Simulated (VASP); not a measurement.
# SnClF (P4/nmm) in VASP: notebook

Runs on SnClF. Level: PBEsol. Tasks: single point, relaxation of cell and atoms.

Program: VASP 6.6.1. These are calculated values, not measurements. Logs are shortened: lines on timing, memory, paths and dates and some standing lists are left out, and cuts for length are marked.

### Step 1. The cell of the first run

The structure is tetragonal, space group P4/nmm (No. 129). The conventional cell has a = 3.971 Å, b = 3.971 Å, c = 7.245 Å, α = 90.00°, β = 90.00°, γ = 90.00°. Within 3.3 Å of Sn (site symmetry 4mm) lie 4 F at 2.48 Å and 5 Cl at 3.00 to 3.24 Å. Within 3.9 Å of Cl (site symmetry 4mm) lie 5 Sn at 3.00 to 3.24 Å and 4 F at 3.21 Å and 4 Cl at 3.56 Å. Within 3.3 Å of F (site symmetry -4m2) lie 4 Sn at 2.48 Å and 4 F at 2.81 Å and 4 Cl at 3.21 Å.

### Step 2. Single point, PBEsol

INCAR reads:

```
  PREC = Accurate
  ENCUT = 520
  EDIFF = 1E-6
  ISMEAR = -1
  SIGMA = 0.02
  LREAL = False
  LASPH = True
  NELM = 100
  ALGO = Normal
  ISIF = 2
  LWAVE = False
  LCHARG = False
  GGA = PS
  NBANDS = 37
```

KPOINTS reads:

```
Automatic mesh
0
Gamma
  6 6 3
```

POSCAR reads:

```
SnClF
1.0
    3.9705662043      0.0000000000      0.0000000000
    0.0000000000      3.9705662043      0.0000000000
    0.0000000000      0.0000000000      7.2449533101
Sn Cl F
2 2 2
Direct
    0.0000000000      0.5000000000      0.7959883263
    0.5000000000      0.0000000000      0.2040116737
    0.5000000000      0.0000000000      0.6512345104
    0.0000000000      0.5000000000      0.3487654896
    0.5000000000      0.5000000000      0.0000000000
    0.0000000000      0.0000000000      0.0000000000
```

Potentials or basis: VASP PAW PBE potentials, release 64 (Sn_d, Cl, F).

Launch:

```bash
$ cat potpaw_PBE.64/Sn_d/POTCAR potpaw_PBE.64/Cl/POTCAR potpaw_PBE.64/F/POTCAR > POTCAR
$ mpirun -np 1 vasp_std > vasp.out
```

OUTCAR:

```text
PREC = Accurate
   ENCUT = 520
   EDIFF = 1E-6
   ISMEAR = -1
   LREAL = False
   LASPH = True
   NELM = 100
   ISIF = 2
   GGA = PS

 ion  position               nearest neighbor table
   1  0.000  0.500  0.796-   5 2.48   6 2.48   6 2.48   5 2.48   3 3.00   3 3.00   3 3.00   3 3.00

   2  0.500  0.000  0.204-   5 2.48   6 2.48   5 2.48   6 2.48   4 3.00   4 3.00   4 3.00   4 3.00

   3  0.500  0.000  0.651-   1 3.00   1 3.00   1 3.00   1 3.00
   4  0.000  0.500  0.349-   2 3.00   2 3.00   2 3.00   2 3.00
   5  0.500  0.500  0.000-   1 2.48   2 2.48   2 2.48   1 2.48
   6  0.000  0.000  0.000-   1 2.48   2 2.48   1 2.48   2 2.48

  LATTYP: Found a simple tetragonal cell.
 ALAT       =     3.9705662043
 C/A-ratio  =     1.8246650320

  Lattice vectors:

 A1 = (   3.9705662043,   0.0000000000,   0.0000000000)
 A2 = (   0.0000000000,   3.9705662043,   0.0000000000)
 A3 = (   0.0000000000,   0.0000000000,   7.2449533101)

Analysis of symmetry for initial positions (statically):
=====================================================================
 Subroutine PRICEL returns:
 Original cell was already a primitive cell.

 Routine SETGRP: Setting up the symmetry group for a
 simple tetragonal supercell.

 Subroutine GETGRP returns: Found 16 space group operations
 (whereof  8 operations were pure point group operations)
 out of a pool of 16 trial point group operations.

The static configuration has the point symmetry D_2d.
 The point group associated with its full space group is D_4h.

Analysis of symmetry for dynamics (positions and initial velocities):
=====================================================================
 Subroutine PRICEL returns:
 Original cell was already a primitive cell.

 Routine SETGRP: Setting up the symmetry group for a
 simple tetragonal supercell.

 Subroutine GETGRP returns: Found 16 space group operations
 (whereof  8 operations were pure point group operations)
 out of a pool of 16 trial point group operations.

The dynamic configuration has the point symmetry D_2d.
 The point group associated with its full space group is D_4h.

 Subroutine INISYM returns: Found 16 space group operations
 (whereof  8 operations are pure point group operations),
 and found     1 'primitive' translations

----------------------------------------------------------------------------------------

                                     Primitive cell

  volume of cell :     114.2196

  direct lattice vectors                    reciprocal lattice vectors
     3.970566204  0.000000000  0.000000000     0.251853249  0.000000000  0.000000000
     0.000000000  3.970566204  0.000000000     0.000000000  0.251853249  0.000000000
     0.000000000  0.000000000  7.244953310     0.000000000  0.000000000  0.138027114

  length of vectors
     3.970566204  3.970566204  7.244953310     0.251853249  0.251853249  0.138027114

  position of ions in fractional coordinates (direct lattice)
     0.000000000  0.500000000  0.795988326
     0.500000000  0.000000000  0.204011674
     0.500000000  0.000000000  0.651234510
     0.000000000  0.500000000  0.348765490
     0.500000000  0.500000000  0.000000000
     0.000000000  0.000000000  0.000000000

  ion indices of the primitive-cell ions
   primitive index   ion index
                 1           1
                 2           2
                 3           3
                 4           4
                 5           5
                 6           6

----------------------------------------------------------------------------------------

 KPOINTS: Automatic mesh

Automatic generation of k-mesh.
 Grid dimensions read from file:
 generate k-points for:    6    6    3

 Generating k-lattice:

  Cartesian coordinates                     Fractional coordinates (reciprocal lattice)
     0.041975542  0.000000000  0.000000000     0.166666667  0.000000000  0.000000000
     0.000000000  0.041975542  0.000000000     0.000000000  0.166666667  0.000000000
     0.000000000  0.000000000  0.046009038     0.000000000  0.000000000  0.333333333

  Length of vectors
     0.041975542  0.041975542  0.046009038

  Shift w.r.t. Gamma in fractional coordinates (k-lattice)
     0.000000000  0.000000000  0.000000000

 Subroutine IBZKPT returns following result:
 ===========================================

 Found     20 irreducible k-points:

 Following reciprocal coordinates:
            Coordinates               Weight
  0.000000  0.000000  0.000000      1.000000
  0.166667  0.000000  0.000000      4.000000
  0.333333  0.000000  0.000000      4.000000
  0.500000  0.000000  0.000000      2.000000
  0.166667  0.166667  0.000000      4.000000
  0.333333  0.166667  0.000000      8.000000
[... 12 lines left out ...]
  0.500000  0.333333  0.333333      8.000000
  0.500000  0.500000  0.333333      2.000000
   k-points           NKPTS =     20   k-points in BZ     NKDIM =     20   number of bands    NBANDS=     37
   number of dos      NEDOS =    301   number of ions     NIONS =      6
   total plane-waves  NPLWV =  48600
   dimension x,y,z NGX =    30 NGY =   30 NGZ =   54
   dimension x,y,z NGXF=    60 NGYF=   60 NGZF=  108
   ions per type =               2   2   2
   NGX,Y,Z   is equivalent  to a cutoff of  12.56, 12.56, 12.39 a.u.
   NGXF,Y,Z  is equivalent  to a cutoff of  25.12, 25.12, 24.78 a.u.
 SYSTEM =  unknown system
   PREC   = accura    normal or accurate (medium, high low for compatibility)
   ISTART =      0    job   : 0-new  1-cont  2-samecut
   ICHARG =      2    charge: 1-file 2-atom 10-const
   ISPIN  =      1    spin polarized calculation?
   LNONCOLLINEAR =      F non collinear calculations
   LSORBIT =      F    spin-orbit coupling
   LASPH  =      T    aspherical Exc in radial PAW
   ENCUT  =  520.0 eV  38.22 Ry    6.18 a.u.   7.38  7.38 13.47*2*pi/ulx,y,z
   NELM   =    100;   NELMIN=  2; NELMDL= -5     # of ELM steps
   EDIFF  = 0.1E-05   stopping-criterion for ELM
   LREAL  =      F    real-space projection
[... 7 lines left out ...]
   TEBEG  =    0.0;   TEEND  =   0.0 temperature during run
   PSTRESS=    0.0 pullay stress
   NELECT =      56.0000    total number of electrons
   NUPDOWN=      -1.0000    fix difference up-down
   EMIN   =  10.00;   EMAX   =-10.00  energy-range for DOS
   EFERMI =   0.00;   METHOD = LEGACY
   ISMEAR =    -1;   SIGMA  =   0.02  broadening in eV -4-tet -1-fermi 0-gaus
   EFERMI_NEDOS =   21; number of points for ismear=-14 and -15
   IALGO  =     38    algorithm
   IMIX   =      4    mixing-type and parameters
     AMIX     =   0.40;   BMIX     =  1.00
     AMIX_MAG =   1.60;   BMIX_MAG =  1.00
  volume/ion in A,a.u.               =      19.04       128.47
  Fermi-wavevector in a.u.,A,eV,Ry     =   1.290894  2.439436 22.672858  1.666408
  Thomas-Fermi vector in A             =   2.422698
   LORBIT       =      0    0 simple, 1 ext, 2 COOP (PROOUT), +10 PAW based schemes
   GGA     = PS    functional components
   LHFCALC =     F    Hartree Fock is set to
   AEXX    =    0.0000 exact exchange contribution
   IVDW    =     0    specifies the selected vdW correction
   LEPSILON=     F    determine dielectric tensor
   LRPA    =     F    only Hartree local field effects (RPA)
 non-spin polarized calculation
  energy-cutoff  :      520.00
  volume of cell :      114.22
 maximum number of plane-waves:      3103
 NGX is ok and might be reduce to    30
   NGX = 15   NGY = 15   NGZ = 27

 number of electron      55.9999996 magnetization

 Free energy of the ion-electron system (eV)
  ---------------------------------------------------
  ext. energy  EPLUGINS =         0.00000000
  ---------------------------------------------------
  free energy    TOTEN  =       -26.16135520 eV

  energy without entropy =      -26.16135520  energy(sigma->0) =      -26.16135520

 E-fermi :   4.5174     XC(G=0): -10.1047

 val. band max:        4.0886331124   @ k =   0.5000   0.0000   0.0000
 cond. band min:       6.6480344028   @ k =   0.0000   0.0000   0.3333
 fundamental gap:      2.5594012904
 Fermi energy:         4.5174210069

 k-point     1 :       0.0000    0.0000    0.0000
  band No.  band energies     occupation
      1     -18.6887      2.00000
      2     -18.2087      2.00000
      3     -16.2585      2.00000
      4     -16.2542      2.00000
      5     -16.2467      2.00000
      6     -16.2467      2.00000
[... 29 lines left out ...]
     36      12.4930      0.00000
     37      13.3905      0.00000

 k-point     2 :       0.1667    0.0000    0.0000
  band No.  band energies     occupation
      1     -18.6582      2.00000
      2     -18.2437      2.00000
      3     -16.2537      2.00000
      4     -16.2530      2.00000
      5     -16.2458      2.00000
      6     -16.2453      2.00000
[... 29 lines left out ...]
     36      13.1723      0.00000
     37      13.3263      0.00000

 k-point     3 :       0.3333    0.0000    0.0000
  band No.  band energies     occupation
      1     -18.5737      2.00000
      2     -18.3361      2.00000
      3     -16.2537      2.00000
      4     -16.2511      2.00000
      5     -16.2424      2.00000
      6     -16.2352      2.00000
[... 29 lines left out ...]
     36      13.2520      0.00000
     37      13.7944      0.00000

 k-point     4 :       0.5000    0.0000    0.0000
  band No.  band energies     occupation
      1     -18.4571      2.00000
      2     -18.4571      2.00000
      3     -16.2523      2.00000
      4     -16.2523      2.00000
      5     -16.2395      2.00000
      6     -16.2395      2.00000
[... 29 lines left out ...]
     36      13.4491      0.00000
     37      13.7003      0.00000
[... 523 lines left out ...]
      1     -18.5178      2.00000
      2     -18.4003      2.00000
      3     -16.2460      2.00000
      4     -16.2429      2.00000
      5     -16.2358      2.00000
      6     -16.2322      2.00000
[... 29 lines left out ...]
     36      13.1155      0.00000
     37      14.7168      0.00000

 k-point    19 :       0.5000    0.3333    0.3333
  band No.  band energies     occupation
      1     -18.4605      2.00000
      2     -18.4605      2.00000
      3     -16.2474      2.00000
      4     -16.2474      2.00000
      5     -16.2342      2.00000
      6     -16.2342      2.00000
[... 29 lines left out ...]
     36      13.0958      0.00000
     37      14.9054      0.00000

 k-point    20 :       0.5000    0.5000    0.3333
  band No.  band energies     occupation
      1     -18.4616      2.00000
      2     -18.4616      2.00000
      3     -16.2518      2.00000
      4     -16.2518      2.00000
      5     -16.2323      2.00000
      6     -16.2323      2.00000
[... 29 lines left out ...]
     36      13.4770      0.00000
     37      14.8811      0.00000

------------------------ aborting loop because EDIFF is reached ----------------------------------------

  FORCE on cell =-STRESS in cart. coord.  units (eV):
  Direction    XX          YY          ZZ          XY          YZ          ZX
  --------------------------------------------------------------------------------------
  -------------------------------------------------------------------------------------
  Total       -0.0672750     -0.0672750     -0.0843779      0.0000000     -0.0000000      0.0000000
  in kB       -0.9436783     -0.9436783     -1.1835836      0.0000000     -0.0000000      0.0000000
  external PRESSURE =      -1.0236467 kB  Pullay stress =       0.0000000 kB

 VOLUME and BASIS-vectors are now :
 -----------------------------------------------------------------------------
  energy-cutoff  :      520.00
  volume of cell :      114.22
      direct lattice vectors                 reciprocal lattice vectors
     3.970566204  0.000000000  0.000000000     0.251853249  0.000000000  0.000000000
     0.000000000  3.970566204  0.000000000     0.000000000  0.251853249  0.000000000
     0.000000000  0.000000000  7.244953310     0.000000000  0.000000000  0.138027114

 POSITION                                       TOTAL-FORCE (eV/Angst)
 -----------------------------------------------------------------------------------
      0.00000      1.98528      5.76690         0.000000     -0.000000     -0.024139
      1.98528      0.00000      1.47806        -0.000000     -0.000000      0.024139
      1.98528      0.00000      4.71816        -0.000000      0.000000     -0.004584
      0.00000      1.98528      2.52679        -0.000000     -0.000000      0.004584
      1.98528      1.98528      0.00000        -0.000000     -0.000000      0.000000
      0.00000      0.00000      0.00000        -0.000000      0.000000      0.000000
 -----------------------------------------------------------------------------------
    total drift:                                0.000000      0.000000     -0.000000

  FREE ENERGIE OF THE ION-ELECTRON SYSTEM (eV)
  ---------------------------------------------------
  free  energy   TOTEN  =       -26.1613551955 eV

  energy  without entropy=      -26.1613551955  energy(sigma->0) =      -26.16135520
```

Run time: 1.9 min. Hardware: 1 thread of AMD EPYC 7R13, shared host; peak memory 0.21 GiB.

Results:

| Item | Value |
| --- | --- |
| Free energy | -26.1614 eV |
| Pressure | -0.1 GPa |
| Largest force | 0.024 eV/Å |
| Band gap on the k mesh | 2.56 eV, indirect (least direct gap 2.97 eV) |

Forces on the atoms (eV/Å):
```
Sn   0.000  0.000 -0.024
Sn   0.000  0.000  0.024
Cl   0.000  0.000 -0.005
Cl   0.000  0.000  0.005
F    0.000  0.000  0.000
F    0.000  0.000  0.000
```

Levels at points of the mesh, in eV from the valence-band top:
```csv
k point,band 25,band 26,band 27,band 28,band 29,band 30,band 31,band 32
"(0.00, 0.00, 0.00)",-2.38,-1.89,-1.89,-0.57,3.34,4.38,5.64,5.64
"(0.50, 0.00, 0.00)",-1.79,-1.79,0.00,0.00,3.51,3.51,4.67,4.67
"(0.50, 0.50, 0.00)",-2.16,-2.16,-1.03,-1.03,4.13,4.13,5.22,5.22
```

Caveat: the PAW data sets were made with another functional, which shifts forces and pressure a little; spin-orbit coupling is left out, which moves the levels of the heavy elements. A k mesh can miss the band edges.

(Part 1 of 2 ends here.)
